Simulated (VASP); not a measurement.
# Si18N24O (a cell with a defect) in VASP: settings compared

The runs below take Si18N24O (a cell with a defect) through single point, with r2SCAN, PBE.

All numbers are computed with VASP 6.6.1; they aren't measurements. Logs are shortened: lines on timing, memory, paths and dates and some standing lists are left out, and cuts for length are marked.

## (1) The cell of the first run

The cell holds a defect, 43 atoms: a = 7.663 Å, b = 7.663 Å, c = 8.778 Å, α = 90.00°, β = 90.00°, γ = 120.00°.

## (2) Single point, r2SCAN

POSCAR

```
Si18N24O
1.0
    7.6633883300      0.0000000000      0.0000000000
   -3.8316941700      6.6366889800      0.0000000000
    0.0000000000      0.0000000000      8.7784169900
Si N O
18 24 1
Direct
    0.2353670100      0.8336773900      0.2521056600
    0.4108360900      0.2382863900      0.0839400700
    0.8290559300      0.6013057800      0.0839756600
    0.1737478300      0.4063622100      0.2498794100
    0.5906423500      0.7678161300      0.2521120500
    0.7664409500      0.1752899300      0.0839475100
    0.2041841200      0.8293714800      0.5838719800
    0.4060852400      0.2427113400      0.4210846900
    0.8415797400      0.6119629100      0.4326642800
    0.1530782300      0.4329930300      0.5839036500
    0.5952213300      0.7758356000      0.5838836800
    0.7643962000      0.1803985900      0.4165447100
    0.2354829500      0.8337225100      0.9156579500
    0.4061578500      0.2427377100      0.7468191100
    0.8416721600      0.6118948200      0.7353541000
    0.1738056800      0.4063871100      0.9178703300
    0.5907057600      0.7677902000      0.9156244000
    0.7644391700      0.1803151900      0.7513638600
    0.3304637300      0.6686263000      0.2485145000
    0.6712681700      0.3393595600      0.0839801400
    0.9717874800      0.6803360900      0.2529627300
    0.3034288500      0.9764587400      0.0838800000
    0.6699842100      0.7041093700      0.0839203900
    0.3339804400      0.3069295900      0.2481958100
    0.0292876700      0.3302111500      0.0838720600
    0.6951536300      0.0304391000      0.2500311300
    0.3405000300      0.6865958300      0.5838364500
    0.6667043100      0.3429902300      0.4150892600
    0.9883433600      0.5692920500      0.5839734000
    0.3049404200      0.9794563200      0.4150671000
    0.6604802100      0.6951105200      0.4162306900
    0.3256147900      0.3134325800      0.5838984800
    0.0277626200      0.3189322500      0.4091287200
    0.7014327600      0.0387251500      0.5838976700
    0.3306061700      0.6686627700      0.9190602800
    0.6668109100      0.3429834400      0.7529777700
    0.9719168400      0.6802279000      0.9150173600
    0.3048261500      0.9794450700      0.7527468300
    0.6606476700      0.6951641500      0.7515740400
    0.3342350800      0.3071221000      0.9196384000
    0.0278185900      0.3186392400      0.7586578400
    0.6950780700      0.0303494700      0.9177872300
   -0.0275753100     -0.1533223000      0.5838874400
```

INCAR.step1

```
SYSTEM = Si18N24O
PREC = Accurate ; ENCUT = 520
ISMEAR = -1 ; SIGMA = 0.01
LREAL = Auto ; LASPH = .TRUE.
NELM = 60 ; NELECT = 200.0
NBANDS = 126 ; GGA = PE
ALGO = Normal ; EDIFF = 1E-4
LWAVE = .TRUE. ; LCHARG = .FALSE.
```

INCAR.step2

```
SYSTEM = Si18N24O
PREC = Accurate ; ENCUT = 520
EDIFF = 1E-7 ; ISMEAR = -1
SIGMA = 0.01 ; LREAL = Auto
LASPH = .TRUE. ; NELM = 60
ALGO = Normal ; ISIF = 2
LWAVE = .FALSE. ; LCHARG = .FALSE.
METAGGA = R2SCAN ; LMIXTAU = .TRUE.
NELECT = 200.0 ; NBANDS = 126
ISTART = 1
```

KPOINTS

```
Automatic mesh
0
Gamma
  1 1 1
  0.25 0.25 0.25
```

Potentials or basis: VASP PAW PBE potentials, release 64 (Si, N, O).

On the command line:

```sh
$ cat potpaw_PBE.64/Si/POTCAR potpaw_PBE.64/N/POTCAR potpaw_PBE.64/O/POTCAR > POTCAR
$ cp INCAR.step1 INCAR
$ mpirun -np 1 vasp_std > vasp.out
$ cp INCAR.step2 INCAR
$ mpirun -np 1 vasp_std > vasp.out
```

OUTCAR:

```text
SYSTEM = Si18N24O
   PREC = Accurate
   ENCUT = 520
   EDIFF = 1E-7
   ISMEAR = -1
   LREAL = Auto
   LASPH = .TRUE.
   NELM = 60
   ISIF = 2
   METAGGA = R2SCAN
   NELECT = 200.0
   ISTART = 1

 ion  position               nearest neighbor table
   1  0.235  0.834  0.252-  30 1.73  19 1.75  22 1.75  21 1.76   7 2.92  13 2.95   5 3.01   9 3.06
                             4 3.07   2 3.07   3 3.08   8 3.10
   2  0.411  0.238  0.084-  24 1.74  40 1.74  20 1.74  22 1.75  14 2.96   8 2.96   6 3.00   3 3.02
                             4 3.07  16 3.07   1 3.07  13 3.07
   3  0.829  0.601  0.084-  20 1.75  23 1.75  21 1.76  37 1.76   2 3.02   6 3.05  15 3.06   9 3.06
                             5 3.08  17 3.08   1 3.08  13 3.08
   4  0.174  0.406  0.250-  33 1.70  24 1.74  25 1.74  19 1.75  16 2.91  10 2.95   5 3.01   8 3.04
                             1 3.07   2 3.07   6 3.08  12 3.09
   5  0.591  0.768  0.252-  31 1.72  19 1.74  26 1.76  23 1.76  11 2.91  17 2.95   4 3.01   1 3.01
                             3 3.08   6 3.09  12 3.11
   6  0.766  0.175  0.084-  20 1.74  26 1.75  42 1.75  25 1.75  18 2.92  12 2.92   2 3.00   3 3.05
                             4 3.08  16 3.08   5 3.09  17 3.09
   7  0.204  0.829  0.584-  30 1.80  38 1.80  43 1.85  29 1.85  27 1.85   9 2.76  15 2.76  10 2.86
                             1 2.92  13 2.92   8 3.09  14 3.09
   8  0.406  0.243  0.421-  28 1.75  32 1.75  30 1.76  24 1.77  14 2.86   2 2.96  12 3.01   4 3.04
                             7 3.09   1 3.10   9 3.12
   9  0.842  0.612  0.433-  21 1.80  31 1.80  28 1.82  29 1.87  43 2.05  15 2.66   7 2.76  11 3.05
[... 14 lines left out ...]
                            13 3.07   2 3.07   6 3.08  18 3.09
  17  0.591  0.768  0.916-  39 1.72  35 1.74  42 1.75  23 1.76  11 2.91   5 2.95  16 3.00  13 3.01
                             3 3.08   6 3.09  18 3.10
  18  0.764  0.180  0.751-  36 1.75  34 1.75  41 1.75  42 1.77   6 2.92  12 2.94  10 3.00  14 3.01
                            15 3.06  11 3.07  16 3.09  17 3.10
  19  0.330  0.669  0.249-   5 1.74   1 1.75   4 1.75
  20  0.671  0.339  0.084-   6 1.74   2 1.74   3 1.75
  21  0.972  0.680  0.253-   1 1.76   3 1.76   9 1.80
  22  0.303  0.976  0.084-   2 1.75  13 1.75   1 1.75
  23  0.670  0.704  0.084-   3 1.75   5 1.76  17 1.76
  24  0.334  0.307  0.248-   2 1.74   4 1.74   8 1.77
  25  0.029  0.330  0.084-   4 1.74  16 1.74   6 1.75
  26  0.695  0.030  0.250-   6 1.75   5 1.76  12 1.77
  27  0.341  0.687  0.584-  11 1.72  10 1.75   7 1.85
  28  0.667  0.343  0.415-  12 1.75   8 1.75   9 1.82
  29  0.988  0.569  0.584-   7 1.85  15 1.87   9 1.87  10 2.00
  30  0.305  0.979  0.415-   1 1.73   8 1.76   7 1.80
  31  0.660  0.695  0.416-   5 1.72  11 1.76   9 1.80
  32  0.326  0.313  0.584-   8 1.75  14 1.75  10 1.95
  33  0.028  0.319  0.409-   4 1.70  12 1.75  10 1.79
  34  0.701  0.039  0.584-  12 1.75  18 1.75  11 1.76
  35  0.331  0.669  0.919-  17 1.74  13 1.75  16 1.75
  36  0.667  0.343  0.753-  18 1.75  14 1.75  15 1.82
  37  0.972  0.680  0.915-  13 1.76   3 1.76  15 1.80
  38  0.305  0.979  0.753-  13 1.73  14 1.76   7 1.80
  39  0.661  0.695  0.752-  17 1.72  11 1.76  15 1.80
  40  0.334  0.307  0.920-   2 1.74  16 1.74  14 1.77
  41  0.028  0.319  0.759-  16 1.70  18 1.75  10 1.79
  42  0.695  0.030  0.918-   6 1.75  17 1.75  18 1.77
[... 218 lines left out ...]
   IALGO  =     38    algorithm
   IMIX   =      4    mixing-type and parameters
     AMIX     =   0.40;   BMIX     =  1.00
     AMIX_MAG =   1.60;   BMIX_MAG =  1.00
  volume/ion in A,a.u.               =      10.38        70.07
  Fermi-wavevector in a.u.,A,eV,Ry     =   1.252628  2.367123 21.348575  1.569076
  Thomas-Fermi vector in A             =   2.386519
   LORBIT       =      0    0 simple, 1 ext, 2 COOP (PROOUT), +10 PAW based schemes
   METAGGA = R2SCAN    functional components
   LHFCALC =     F    Hartree Fock is set to
   AEXX    =    0.0000 exact exchange contribution
   IVDW    =     0    specifies the selected vdW correction
   LEPSILON=     F    determine dielectric tensor
   LRPA    =     F    only Hartree local field effects (RPA)
 non-spin polarized calculation
  energy-cutoff  :      520.00
  volume of cell :      446.47
 maximum number of plane-waves:     12026
 NGX is ok and might be reduce to    60
   NGX = 29   NGY = 29   NGZ = 33

 number of electron     200.0000004 magnetization

 Free energy of the ion-electron system (eV)
  ---------------------------------------------------
  ext. energy  EPLUGINS =         0.00000000
  ---------------------------------------------------
  free energy    TOTEN  =      -420.32582184 eV

  energy without entropy =     -420.32582184  energy(sigma->0) =     -420.32582184

 E-fermi :   6.9956     XC(G=0): -11.4886

 val. band max:        6.6891472780   @ k =   0.2500   0.2500   0.2500
 cond. band min:      11.1075425645   @ k =   0.5000   0.2500   0.2500
 fundamental gap:      4.4183952865
 Fermi energy:         6.9956412841

 k-point     1 :       0.2500    0.2500    0.2500
  band No.  band energies     occupation
      1     -13.1062      2.00000
      2     -12.0247      2.00000
      3     -11.6527      2.00000
      4     -11.4129      2.00000
      5     -11.2516      2.00000
      6     -11.0043      2.00000
[... 679 lines left out ...]
    111      12.8522      0.00000
    112      12.9519      0.00000
 [bands above 112 left out]

------------------------ aborting loop because EDIFF is reached ----------------------------------------

  FORCE on cell =-STRESS in cart. coord.  units (eV):
  Direction    XX          YY          ZZ          XY          YZ          ZX
  --------------------------------------------------------------------------------------
  -------------------------------------------------------------------------------------
  Total        6.4151901      1.1695835      1.1635483      4.4687706     -0.0146750     -0.0317347
  in kB       23.0213935      4.1971385      4.1754807     16.0365203     -0.0526623     -0.1138823
  external PRESSURE =      10.4646709 kB  Pullay stress =       0.0000000 kB

 VOLUME and BASIS-vectors are now :
 -----------------------------------------------------------------------------
  energy-cutoff  :      520.00
  volume of cell :      446.47
      direct lattice vectors                 reciprocal lattice vectors
     7.663388330  0.000000000  0.000000000     0.130490582  0.075338772  0.000000000
    -3.831694170  6.636688980  0.000000000     0.000000000  0.150677545  0.000000000
     0.000000000  0.000000000  8.778416990     0.000000000  0.000000000  0.113915755

 POSITION                                       TOTAL-FORCE (eV/Angst)
 -----------------------------------------------------------------------------------
     -1.39069      5.53286      2.21309        -0.136906     -0.116974     -0.001723
      2.23536      1.58143      0.73686        -0.044022      0.067216     -0.002987
      4.04936      3.99068      0.73717        -0.057244     -0.025192     -0.001746
     -0.22556      2.69690      2.19355         0.019149     -0.031126      0.015565
      1.58429      5.09576      2.21314         0.047520     -0.065433      0.033973
      5.20188      1.16334      0.73693         0.126516      0.124898     -0.010716
[... 35 lines left out ...]
      5.21036      0.20142      8.05672        -0.050536      0.153348      0.034203
      4.20786      5.61914      5.12561         0.218645     -0.234936     -0.009856
 -----------------------------------------------------------------------------------
    total drift:                               -0.008077      0.002942     -0.002900

  FREE ENERGIE OF THE ION-ELECTRON SYSTEM (eV)
  ---------------------------------------------------
  free  energy   TOTEN  =      -420.3258218381 eV

  energy  without entropy=     -420.3258218381  energy(sigma->0) =     -420.32582184
```

OSZICAR.step1:

```text
N       E                     dE             d eps       ncg     rms          rms(c)
DAV:   1     0.100859365782E+04    0.10086E+04   -0.10063E+05  1528   0.148E+03
DAV:   2    -0.291065306822E+03   -0.12997E+04   -0.12578E+04  1868   0.310E+02
DAV:   3    -0.379974498842E+03   -0.88909E+02   -0.88312E+02  1792   0.859E+01
DAV:   4    -0.382026466961E+03   -0.20520E+01   -0.20446E+01  1936   0.132E+01
DAV:   5    -0.382071319628E+03   -0.44853E-01   -0.44787E-01  1832   0.195E+00    0.500E+01
DAV:   6    -0.331096347089E+03    0.50975E+02   -0.20958E+02  1728   0.345E+01    0.219E+01
DAV:   7    -0.331014651293E+03    0.81696E-01   -0.92082E+00  1952   0.810E+00    0.106E+01
DAV:   8    -0.330864557673E+03    0.15009E+00   -0.53252E-01  1824   0.237E+00    0.388E+00
DAV:   9    -0.330862214876E+03    0.23428E-02   -0.12105E-01  1864   0.126E+00    0.578E-01
DAV:  10    -0.330866284891E+03   -0.40700E-02   -0.26585E-02  1824   0.533E-01    0.415E-01
DAV:  11    -0.330867981783E+03   -0.16969E-02   -0.36272E-03  1792   0.204E-01    0.235E-01
DAV:  12    -0.330869143543E+03   -0.11618E-02   -0.20338E-03  1720   0.139E-01    0.471E-02
DAV:  13    -0.330869235585E+03   -0.92042E-04   -0.30805E-04  1424   0.579E-02
   1 F= -.33086924E+03 E0= -.33086924E+03  d E =-.248975E-11
```

Wall time 47 min (1 thread of Intel Xeon Platinum 8259CL at 2.50GHz (Skylake/Cascade Lake), shared host); peak memory 0.73 GiB.

What came out:

| Quantity | Value |
| --- | --- |
| Free energy | -420.3258 eV |
| Largest force | 0.409 eV/Å |

Forces in eV/Å, atoms in the order of the input:
```
Si  -0.137 -0.117 -0.002
Si  -0.044  0.067 -0.003
Si  -0.057 -0.025 -0.002
Si   0.019 -0.031  0.016
Si   0.048 -0.065  0.034
Si   0.127  0.125 -0.011
Si  -0.059 -0.073  0.006
Si  -0.022  0.048 -0.051
Si  -0.033 -0.042 -0.103
Si  -0.069 -0.032  0.000
Si  -0.057 -0.052  0.002
Si   0.173  0.089 -0.008
Si  -0.137 -0.125  0.009
Si  -0.023  0.049  0.033
Si  -0.037 -0.049  0.096
Si   0.028 -0.032 -0.010
Si   0.053 -0.067 -0.018
Si   0.171  0.093 -0.005
N   -0.025 -0.007  0.021
N    0.012 -0.016  0.001
N    0.127  0.106 -0.027
N    0.048 -0.120  0.004
N   -0.082  0.020 -0.006
N    0.043 -0.018 -0.024
N   -0.041 -0.069 -0.001
N   -0.052  0.141 -0.018
N    0.017 -0.052  0.006
N    0.024 -0.068  0.020
N   -0.140  0.384  0.006
N   -0.003 -0.143 -0.001
N   -0.070  0.100 -0.004
N    0.229 -0.105  0.012
N   -0.086  0.027  0.017
N   -0.067  0.147  0.009
N   -0.042 -0.014 -0.011
N    0.021 -0.076 -0.033
N    0.116  0.108  0.021
N    0.002 -0.136 -0.008
N   -0.072  0.096 -0.004
N    0.028 -0.021  0.031
N   -0.096  0.039 -0.019
N   -0.051  0.153  0.034
O    0.219 -0.235 -0.010
```

Levels at points of the mesh, in eV from the Fermi level:
```
           k point  band 96  band 97  band 98  band 99  band 100  band 101  band 102  band 103  band 104  band 105
(0.25, 0.25, 0.25)    -1.19    -0.93    -0.83    -0.76     -0.31      4.11      4.75      4.89      5.11      5.21
```

Caveat: the k points lie up to 0.95 Å⁻¹ apart; the cell carries a net charge on a neutralising background, which shifts energy and pressure; the cell is charged against a uniform background, so pressure and absolute levels hang on convention; the PAW data sets were made with another functional, which shifts forces and pressure a little.

## (3) Single point, PBE

INCAR

```
SYSTEM = Si18N24O
ALGO = Normal ; EDIFF = 1E-6
ENCUT = 520 ; GGA = PE
ISIF = 2 ; ISMEAR = -1
LASPH = .TRUE. ; LCHARG = .FALSE.
LREAL = Auto ; LWAVE = .FALSE.
NBANDS = 126 ; NELECT = 200.0
NELM = 100 ; PREC = Accurate
SIGMA = 0.01
```

KPOINTS is that of step 2.

POSCAR

```
Si18N24O
1.0
    7.6633883300      0.0000000000      0.0000000000
   -3.8316941700      6.6366889800      0.0000000000
    0.0000000000      0.0000000000      8.7784169900
Si N O
18 24 1
Direct
    0.2353670438      0.8336774582      0.2521057045
    0.4108361253      0.2382864414      0.0839400772
    0.8290559374      0.6013057131      0.0839756189
    0.1737478102      0.4063622701      0.2498794489
    0.5906423479      0.7678161528      0.2521120838
    0.7664409392      0.1752899682      0.0839474817
    0.2041841090      0.8293715461      0.5838720131
    0.4060852302      0.2427113889      0.4210846904
    0.8415797487      0.6119628345      0.4326642269
    0.1530782178      0.4329930194      0.5839036817
    0.5952213033      0.7758356638      0.5838836325
    0.7643962149      0.1803985396      0.4165446918
    0.2354830013      0.8337225108      0.9156579152
    0.4061579182      0.2427377575      0.7468191597
    0.8416722163      0.6118948789      0.7353541085
    0.1738056519      0.4063871319      0.9178703870
    0.5907057267      0.7677902363      0.9156244240
    0.7644392409      0.1803152150      0.7513638288
    0.3304636936      0.6686263306      0.2485145104
    0.6712682317      0.3393595823      0.0839801756
    0.9717874772      0.6803360853      0.2529626928
    0.3034288731      0.9764587462      0.0838800436
    0.6699841645      0.7041093856      0.0839203698
    0.3339803595      0.3069295557      0.2481957741
    0.0292877382      0.3302111952      0.0838720695
    0.6951536560      0.0304391242      0.2500310708
    0.3405000685      0.6865958332      0.5838364714
    0.6667042263      0.3429901577      0.4150893042
    0.9883433469      0.5692920086      0.5839733981
    0.3049404507      0.9794563252      0.4150670906
    0.6604801322      0.6951104706      0.4162307400
    0.3256148510      0.3134326479      0.5838984416
    0.0277626225      0.3189322276      0.4091287762
    0.7014328166      0.0387251837      0.5838976442
    0.3306061526      0.6686627946      0.9190602371
    0.6668108397      0.3429833772      0.7529777872
    0.9719168537      0.6802278988      0.9150173669
    0.3048261016      0.9794450244      0.7527468799
    0.6606476217      0.6951641118      0.7515740033
    0.3342350580      0.3071221216      0.9196383595
    0.0278186853      0.3186393104      0.7586578546
    0.6950780336      0.0303494710      0.9177872285
   -0.0275752594     -0.1533222369      0.5838873918
```

Potentials or basis: VASP PAW PBE potentials, release 64 (Si, N, O).

On the command line:

```sh
$ cat potpaw_PBE.64/Si/POTCAR potpaw_PBE.64/N/POTCAR potpaw_PBE.64/O/POTCAR > POTCAR
$ mpirun -np 1 vasp_std > vasp.out
```

Wall time 21 min (1 thread of AMD EPYC 7R43 (Zen 3), shared host); peak memory 0.6 GiB.

Results (log left out):

| Item | Value |
| --- | --- |
| Free energy | -330.8693 eV |
| Largest force | 0.156 eV/Å |

Forces in eV/Å, atoms in the order of the input:
```
Si  -0.106 -0.106 -0.010
Si  -0.037  0.097 -0.003
Si   0.028 -0.021 -0.002
Si  -0.015  0.019 -0.019
Si   0.045 -0.101  0.007
Si   0.092  0.095 -0.011
Si   0.020 -0.088  0.005
Si  -0.027  0.089 -0.024
Si   0.006 -0.016 -0.033
Si  -0.054 -0.066  0.001
Si   0.057 -0.066  0.003
Si   0.101  0.079 -0.010
Si  -0.105 -0.113  0.017
Si  -0.027  0.090  0.005
Si   0.003 -0.021  0.026
Si  -0.007  0.019  0.024
Si   0.051 -0.103  0.009
Si   0.100  0.083 -0.003
N   -0.032 -0.015  0.010
N    0.016  0.000  0.001
N    0.108  0.101 -0.028
N    0.036 -0.082  0.004
N   -0.044  0.016 -0.006
N    0.024 -0.006 -0.006
N   -0.076 -0.098 -0.001
N   -0.039  0.092  0.001
N   -0.050  0.029  0.004
N    0.019  0.003 -0.014
N    0.067  0.060  0.005
N    0.035 -0.071  0.030
N   -0.023  0.011 -0.025
N    0.034 -0.022  0.012
N   -0.058 -0.074  0.047
N   -0.049  0.095  0.008
N   -0.049 -0.022 -0.002
N    0.015 -0.005  0.006
N    0.098  0.102  0.022
N    0.039 -0.064 -0.040
N   -0.025  0.008  0.016
N    0.010 -0.008  0.014
N   -0.067 -0.063 -0.049
N   -0.038  0.104  0.015
O   -0.073  0.039 -0.009
```

Levels at points of the mesh, in eV from the Fermi level:
```tsv
k point	band 98	band 99	band 100	band 101	band 102	band 103
(0.25, 0.25, 0.25)	-0.76	-0.69	-0.24	3.59	4.19	4.32
```

Caveat: the k points lie up to 0.95 Å⁻¹ apart; the cell carries a net charge on a neutralising background, which shifts energy and pressure; the cell is charged against a uniform background, so pressure and absolute levels hang on convention.

(Continued in part 2 of 2.)
